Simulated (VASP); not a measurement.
# LiAu6 (Fm-3m) in VASP: a series of runs, part 2 of 2

VASP 6.6.1. The steps go on from the part before.

## (4) Single point, PBE

This run uses another cell than the first one, of 19.76 Å³/atom.

INCAR reads:

```
SYSTEM = LiAu6
  PREC = Accurate
  ENCUT = 520
  EDIFF = 1E-7
  ISMEAR = 0
  SIGMA = 0.1
  LREAL = .False.
  LASPH = .True.
  NELM = 100
  ALGO = Normal
  ISIF = 2
  LWAVE = .False.
  LCHARG = .False.
  GGA = PE
  NBANDS = 44
```

KPOINTS reads:

```
regular mesh
0
Gamma
  4 4 4
  0 0 0
```

POSCAR reads:

```
LiAu6
1.0
    0.0000000000      4.1045525300      4.1045525300
    4.1045525300      0.0000000000      4.1045525300
    4.1045525300      4.1045525300      0.0000000000
Li Au
1 6
Direct
    0.0000000000      0.0000000000      0.0000000000
    0.5000000000      0.5000000000      0.0000000000
    0.5000000000      0.0000000000      0.5000000000
    0.0000000000      0.0000000000      0.5000000000
    0.0000000000      0.5000000000      0.0000000000
    0.0000000000      0.5000000000      0.5000000000
    0.5000000000      0.0000000000      0.0000000000
```

Command:

```bash
cat potpaw_PBE.64/Li_sv/POTCAR potpaw_PBE.64/Au/POTCAR > POTCAR
mpirun -np 1 vasp_std > vasp.out
```

It took 36 s on 1 thread of AMD EPYC 9R45 (Zen 5), shared host; peak memory 0.29 GiB.

The run converged. Its results:

```
Free energy            : -22.2232 eV
Band gap on the k mesh : zero (an odd number of electrons rules out a gap without spin polarisation)
```

Levels at points of the mesh, in eV from the Fermi level:
| k point | band 31 | band 32 | band 33 | band 34 | band 35 | band 36 | band 37 | band 38 |
| --- | --- | --- | --- | --- | --- | --- | --- | --- |
| (0.00, 0.00, 0.00) | -1.64 | -1.64 | -0.73 | 0.04 | 0.04 | 0.04 | 2.22 | 2.22 |
| (0.50, 0.00, 0.00) | -2.97 | -1.88 | -1.82 | 0.84 | 0.84 | 1.09 | 1.27 | 1.27 |
| (0.50, 0.50, 0.00) | -2.89 | -2.66 | -2.53 | -1.64 | -0.04 | -0.04 | 0.51 | 5.13 |

Caveat: the cutoff is under 1.25 times the usual one of these potentials, so pressure, stress and relaxed cells hold a basis-set (Pulay) error; spin-orbit coupling is left out, which moves the levels of the heavy elements.

## (5) Single point, PBE (16.89 Å³/atom)

This run uses another cell than the first one, of 16.89 Å³/atom.

INCAR reads:

```
PREC = Accurate
ENCUT = 520
EDIFF = 1E-7
ISMEAR = 0
SIGMA = 0.1
LREAL = F
LASPH = T
NELM = 80
ALGO = Fast
ISIF = 2
LWAVE = F
LCHARG = F
GGA = PE
NBANDS = 44
```

KPOINTS reads:

```
Automatic mesh
0
Gamma
  8 8 8
```

POSCAR: that of step 4 with these lines changed.

```diff
@@ -2,5 +2,5 @@
 1.0
-    0.0000000000      4.1045525300      4.1045525300
-    4.1045525300      0.0000000000      4.1045525300
-    4.1045525300      4.1045525300      0.0000000000
+    0.0000000000      3.8954567924      3.8954567924
+    3.8954567924      0.0000000000      3.8954567924
+    3.8954567924      3.8954567924      0.0000000000
 Li Au
```

Command:

```bash
cat potpaw_PBE.64/Li_sv/POTCAR potpaw_PBE.64/Au/POTCAR > POTCAR
mpirun -np 1 vasp_std > vasp.out
```

Run time: 3.3 min. Hardware: 1 thread of AMD EPYC 9R45 (Zen 5), shared host; peak memory 0.29 GiB.

Results (log left out):

- Free energy: -22.0944 eV
- Band gap on the k mesh: zero (an odd number of electrons rules out a gap without spin polarisation)

Levels at points of the mesh, in eV from the Fermi level:
```
           k point  band 32  band 33  band 34  band 35  band 36  band 37
(0.00, 0.00, 0.00)    -1.03    -0.83     0.01     0.01     0.01     2.48
(0.50, 0.00, 0.00)    -1.32    -1.27     1.49     1.64     1.64     1.94
(0.50, 0.50, 0.00)    -2.52    -2.20    -1.03     0.74     0.78     0.78
```

Caveat: the cutoff is under 1.25 times the usual one of these potentials, so pressure, stress and relaxed cells hold a basis-set (Pulay) error; spin-orbit coupling is left out, which moves the levels of the heavy elements.

## (6) Single point, PBE (17.45 Å³/atom)

This run uses another cell than the first one, of 17.45 Å³/atom.

INCAR reads:

```
SYSTEM = LiAu6
PREC = Accurate
ENCUT = 520
EDIFF = 1E-7
ISMEAR = 0
SIGMA = 0.1
LREAL = .False.
LASPH = .True.
NELM = 60
ALGO = Fast
ISIF = 2
LWAVE = .False.
LCHARG = .False.
GGA = PE
NBANDS = 44
```

KPOINTS reads:

```
regular mesh
0
Gamma
  8 8 8
  0 0 0
```

POSCAR: that of step 5 with these lines changed.

```diff
@@ -2,5 +2,5 @@
 1.0
-    0.0000000000      3.8954567924      3.8954567924
-    3.8954567924      0.0000000000      3.8954567924
-    3.8954567924      3.8954567924      0.0000000000
+    0.0000000000      3.9378020315      3.9378020315
+    3.9378020315      0.0000000000      3.9378020315
+    3.9378020315      3.9378020315      0.0000000000
 Li Au
```

Potentials or basis: VASP PAW PBE potentials, release 64 (Li_sv, Au).

Command:

```bash
cat potpaw_PBE.64/Li_sv/POTCAR potpaw_PBE.64/Au/POTCAR > POTCAR
mpirun -np 1 vasp_std > vasp.out
```

OUTCAR:

```text
SYSTEM = LiAu6
   PREC = Accurate
   ENCUT = 520
   EDIFF = 1E-7
   ISMEAR = 0
   LREAL = .False.
   LASPH = .True.
   NELM = 60
   ISIF = 2
   GGA = PE

 ion  position               nearest neighbor table
   1  0.000  0.000  0.000-   4 2.78   5 2.78   7 2.78   3 2.78   4 2.78   6 2.78   2 2.78   5 2.78
                             6 2.78   2 2.78   3 2.78   7 2.78
   2  0.500  0.500  0.000-   5 2.78   7 2.78   3 2.78   6 2.78   1 2.78   3 2.78   7 2.78   1 2.78
                             5 2.78   6 2.78
   3  0.500  0.000  0.500-   4 2.78   7 2.78   1 2.78   2 2.78   7 2.78   2 2.78   6 2.78   1 2.78
[... 1348 lines left out ...]
  Total        5.9050248      5.9050248      5.9050248      0.0000000     -0.0000000     -0.0000000
  in kB       77.4712703     77.4712703     77.4712703      0.0000000     -0.0000000     -0.0000000
  external PRESSURE =      77.4712703 kB  Pullay stress =       0.0000000 kB

 VOLUME and BASIS-vectors are now :
 -----------------------------------------------------------------------------
  energy-cutoff  :      520.00
  volume of cell :      122.12
      direct lattice vectors                 reciprocal lattice vectors
     0.000000000  3.937802031  3.937802031    -0.126974387  0.126974387  0.126974387
     3.937802031  0.000000000  3.937802031     0.126974387 -0.126974387  0.126974387
     3.937802031  3.937802031  0.000000000     0.126974387  0.126974387 -0.126974387

 POSITION                                       TOTAL-FORCE (eV/Angst)
 -----------------------------------------------------------------------------------
      0.00000      0.00000      0.00000        -0.000000     -0.000000     -0.000000
      1.96890      1.96890      3.93780        -0.000000     -0.000000      0.000000
      1.96890      3.93780      1.96890        -0.000000     -0.000000      0.000000
      1.96890      1.96890      0.00000        -0.000000      0.000000     -0.000000
      1.96890      0.00000      1.96890        -0.000000     -0.000000     -0.000000
      3.93780      1.96890      1.96890         0.000000      0.000000     -0.000000
      0.00000      1.96890      1.96890        -0.000000     -0.000000     -0.000000
 -----------------------------------------------------------------------------------
    total drift:                               -0.000000     -0.000000      0.000000

  FREE ENERGIE OF THE ION-ELECTRON SYSTEM (eV)
  ---------------------------------------------------
  free  energy   TOTEN  =       -22.3487171372 eV

  energy  without entropy=      -22.3385704913  energy(sigma->0) =      -22.34364381
```

OSZICAR:

```text
N       E                     dE             d eps       ncg     rms          rms(c)
DAV:   1     0.451789542205E+03    0.45179E+03   -0.34161E+04  2552   0.152E+03
DAV:   2    -0.857173150235E+01   -0.46036E+03   -0.44067E+03  2760   0.338E+02
DAV:   3    -0.245013245634E+02   -0.15930E+02   -0.15672E+02  3320   0.576E+01
[... 29 lines left out ...]
RMM:  33    -0.223487168524E+02   -0.11227E-06   -0.17545E-06  2347   0.422E-03    0.183E-04
RMM:  34    -0.223487169710E+02   -0.11867E-06   -0.17746E-06  2321   0.414E-03    0.181E-04
RMM:  35    -0.223487170345E+02   -0.63512E-07   -0.12615E-06  2334   0.412E-03    0.233E-04
RMM:  36    -0.223487171124E+02   -0.77888E-07   -0.13879E-06  2315   0.410E-03    0.273E-04
RMM:  37    -0.223487171372E+02   -0.24825E-07   -0.85504E-07  2338   0.409E-03
   1 F= -.22348717E+02 E0= -.22343644E+02  d E =-.101466E-01
```

It took 4.6 min on 1 thread of AMD EPYC 9R45 (Zen 5), shared host; peak memory 0.29 GiB.

Results:

```
Free energy            : -22.3487 eV
Band gap on the k mesh : zero (an odd number of electrons rules out a gap without spin polarisation)
```

Levels at points of the mesh, in eV from the Fermi level:
```
           k point  band 31  band 32  band 33  band 34  band 35  band 36  band 37  band 38
(0.00, 0.00, 0.00)    -1.09    -1.09    -0.73     0.10     0.10     0.10     2.50     2.50
(0.50, 0.00, 0.00)    -2.76    -1.37    -1.32     1.47     1.54     1.54     1.94     2.05
(0.50, 0.50, 0.00)    -2.63    -2.47    -2.20    -1.09     0.67     0.67     0.77     6.26
```

Caveat: the cutoff is under 1.25 times the usual one of these potentials, so pressure, stress and relaxed cells hold a basis-set (Pulay) error; spin-orbit coupling is left out, which moves the levels of the heavy elements.

## (7) Overview

```tsv
cell	k mesh	gap on the mesh (eV)
a = 5.676 Å, angles 60.0°, 7 atoms	4 × 4 × 4	none
a = 5.685 Å, angles 60.0°, 7 atoms	4 × 4 × 4	none
a = 5.805 Å, angles 60.0°, 7 atoms	4 × 4 × 4	none
a = 5.509 Å, angles 60.0°, 7 atoms	8 × 8 × 8	none
a = 5.569 Å, angles 60.0°, 7 atoms	8 × 8 × 8	none
```

Alike in all rows: task single point; level PBE; potentials or basis VASP PAW PBE potentials, release 64 (Li_sv, Au); no spin polarisation; cutoff (eV) 520; smearing gaussian 0.1 eV.

Caveats: the cutoff is under 1.25 times the usual one of these potentials, so pressure, stress and relaxed cells hold a basis-set (Pulay) error; spin-orbit coupling is left out, which moves the levels of the heavy elements.

Total energies depend on the potentials used, so only differences within one code and one set of settings carry meaning.
